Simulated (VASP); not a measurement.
VASP 6.6.1 run: RbCaH3

INCAR

```
IBRION = -1
NELM = 72
LWAVE = .FALSE.
LASPH = .TRUE.
EDIFF = 1E-7
NBANDS = 19
ISMEAR = -1
LREAL = .TRUE.
PREC = Accurate
GGA = PE
SIGMA = 0.02
LCHARG = .FALSE.
NSW = 0
ENCUT = 520
ISIF = 2
```

KPOINTS

```
KPOINTS created by Atomic Simulation Environment
0
Gamma
6 6 6
0 0 0
```

POSCAR

```
Rb Ca H
 1.0000000000000000
     4.5165193057398323   -0.0000000000000000    0.0000000000000000
    -0.0000000000000000    4.5165193057398323   -0.0000000000000000
     0.0000000000000000   -0.0000000000000000    4.5165193057398323
 Rb  Ca  H
   1   1   3
Cartesian
 -0.0000000000000000 -0.0000000000000000  0.0000000000000000
  2.2582596528699161  2.2582596528699161  2.2582596528699161
  0.0000000000000000  2.2582596528699161  2.2582596528699161
  2.2582596528699161 -0.0000000000000000  2.2582596528699161
  2.2582596528699161  2.2582596528699161  0.0000000000000000
```

The recommended PBE PAW datasets give the neutral cell 22 valence electrons.

Command

```
mpirun -np 1 vasp_std
```

OSZICAR

```
N       E                     dE             d eps       ncg     rms          rms(c)
DAV:   1     0.145416353795E+03    0.14542E+03   -0.10333E+04   760   0.104E+03
DAV:   2    -0.695942811975E+01   -0.15238E+03   -0.14851E+03   879   0.260E+02
DAV:   3    -0.162049371279E+02   -0.92455E+01   -0.92149E+01  1407   0.547E+01
DAV:   4    -0.164297763220E+02   -0.22484E+00   -0.22463E+00   980   0.742E+00
DAV:   5    -0.164437196109E+02   -0.13943E-01   -0.13942E-01  1208   0.106E+00    0.689E+00
DAV:   6    -0.152443930414E+02    0.11993E+01   -0.10169E+00   844   0.381E+00    0.365E+00
DAV:   7    -0.148734015260E+02    0.37099E+00   -0.13880E+00   885   0.424E+00    0.120E+00
DAV:   8    -0.148899075836E+02   -0.16506E-01   -0.12798E-01  1010   0.174E+00    0.322E-01
DAV:   9    -0.148862631109E+02    0.36445E-02   -0.87437E-03   948   0.447E-01    0.881E-02
DAV:  10    -0.148862467330E+02    0.16378E-04   -0.22774E-03  1040   0.256E-01    0.450E-02
DAV:  11    -0.148862505747E+02   -0.38417E-05   -0.14838E-04  1041   0.602E-02    0.247E-02
DAV:  12    -0.148862639919E+02   -0.13417E-04   -0.67134E-05  1154   0.590E-02    0.184E-02
DAV:  13    -0.148862612777E+02    0.27142E-05   -0.71890E-06  1095   0.193E-02    0.640E-03
DAV:  14    -0.148862602379E+02    0.10398E-05   -0.14075E-06  1107   0.860E-03    0.426E-04
DAV:  15    -0.148862601433E+02    0.94585E-07   -0.13636E-07   809   0.209E-03
   1 F= -.14886260E+02 E0= -.14886260E+02  d E =-.238523E-11
```

From OUTCAR

```
k-points           NKPTS =     20   k-points in BZ     NKDIM =     20   number of bands    NBANDS=     19

   NELECT =      22.0000    total number of electrons

   dimension x,y,z NGX =    36 NGY =   36 NGZ =   36
   dimension x,y,z NGXF=    72 NGYF=   72 NGZF=   72

  energy-cutoff  :      520.00
  volume of cell :       92.13
      direct lattice vectors                 reciprocal lattice vectors
     4.516519306  0.000000000  0.000000000     0.221409438  0.000000000  0.000000000
     0.000000000  4.516519306  0.000000000     0.000000000  0.221409438  0.000000000
     0.000000000  0.000000000  4.516519306     0.000000000  0.000000000  0.221409438

 k-points in reciprocal lattice and weights: KPOINTS created by Atomic Simulation Env
   0.00000000  0.00000000  0.00000000       0.005
   0.16666667  0.00000000  0.00000000       0.028
   0.33333333  0.00000000  0.00000000       0.028
   0.50000000  0.00000000  0.00000000       0.014
   0.16666667  0.16666667  0.00000000       0.056
   0.33333333  0.16666667  0.00000000       0.111
   0.50000000  0.16666667  0.00000000       0.056
   0.33333333  0.33333333  0.00000000       0.056
   ...

 E-fermi :  -0.7332

 k-point     1 :       0.0000    0.0000    0.0000
  band No.  band energies     occupation
      1     -39.6534      2.00000
      2     -26.4645      2.00000
      3     -20.6723      2.00000
      4     -20.6723      2.00000
      5     -20.6723      2.00000
      6     -10.5222      2.00000
      7     -10.5222      2.00000
      8     -10.5222      2.00000
      9      -3.9236      2.00000
     10      -1.5901      2.00000
     11      -1.5901      2.00000
     12       5.0277      0.00000
     13       5.0277      0.00000
     14       5.0277      0.00000
     15       6.3625      0.00000
     16       6.3625      0.00000
     17       6.4318      0.00000
     18       6.4318      0.00000
     19       6.4318      0.00000

 k-point     2 :       0.1667    0.0000    0.0000
  band No.  band energies     occupation
      1     -39.6531      2.00000
      2     -26.4630      2.00000
      3     -20.6803      2.00000
      4     -20.6719      2.00000
      5     -20.6719      2.00000
      6     -10.5752      2.00000
      7     -10.5191      2.00000
      8     -10.5191      2.00000
      9      -3.6985      2.00000
     10      -1.5609      2.00000
     11      -1.5354      2.00000
     12       4.8843      0.00000
     13       4.8843      0.00000
     14       5.0961      0.00000
     15       5.4887      0.00000
     16       5.8659      0.00000
     17       6.1084      0.00000
     18       6.1084      0.00000
     19       6.8323      0.00000

 k-point     3 :       0.3333    0.0000    0.0000
  band No.  band energies     occupation
      1     -39.6526      2.00000
      2     -26.4599      2.00000
      3     -20.6962      2.00000
      4     -20.6710      2.00000
      5     -20.6710      2.00000
      6     -10.6773      2.00000
      7     -10.5127      2.00000
      8     -10.5127      2.00000
      9      -3.1300      2.00000
     10      -1.6446      2.00000
     11      -1.4190      2.00000
     12       4.6457      0.00000
     13       4.6457      0.00000
     14       4.8803      0.00000
     15       5.0931      0.00000
     16       5.2486      0.00000
     17       5.6073      0.00000
     18       5.6073      0.00000
     19       6.5304      0.00000

 ...

  Total        0.8212284      0.8212284      0.8212284     -0.0000000      0.0000000     -0.0000000
  in kB       14.2811423     14.2811423     14.2811423     -0.0000000      0.0000000     -0.0000000
  external PRESSURE =      14.2811423 kB  Pullay stress =       0.0000000 kB

 POSITION                                       TOTAL-FORCE (eV/Angst)
 -----------------------------------------------------------------------------------
      0.00000      0.00000      0.00000         0.000000      0.000000      0.000000
      2.25826      2.25826      2.25826         0.000000      0.000000      0.000000
      0.00000      2.25826      2.25826         0.000000      0.000000      0.000000
      2.25826      0.00000      2.25826         0.000000      0.000000      0.000000
      2.25826      2.25826      0.00000         0.000000      0.000000      0.000000
 -----------------------------------------------------------------------------------
    total drift:                                0.000000      0.000000      0.000000

  FREE ENERGIE OF THE ION-ELECTRON SYSTEM (eV)
  ---------------------------------------------------
  free  energy   TOTEN  =       -14.8862601433 eV

  energy  without entropy=      -14.8862601433  energy(sigma->0) =      -14.88626014
```

It converged. Results: gap between bands v and c on the k mesh 3.26 eV; least direct gap on the k mesh 3.26 eV; pressure 1.4 GPa. Band v is the last that the valence electrons fill when counted band by band, and c is the next.

These settings aren't sound, so the numbers aren't properties of the crystal.

On sound settings PBE gives a gap of 3.26 eV on its mesh and a pressure of 0.4 GPa for the intended cell.

The run took about 35 s on one core of a shared host (Intel Xeon Platinum 8488C) and held 0.2 GiB at most.
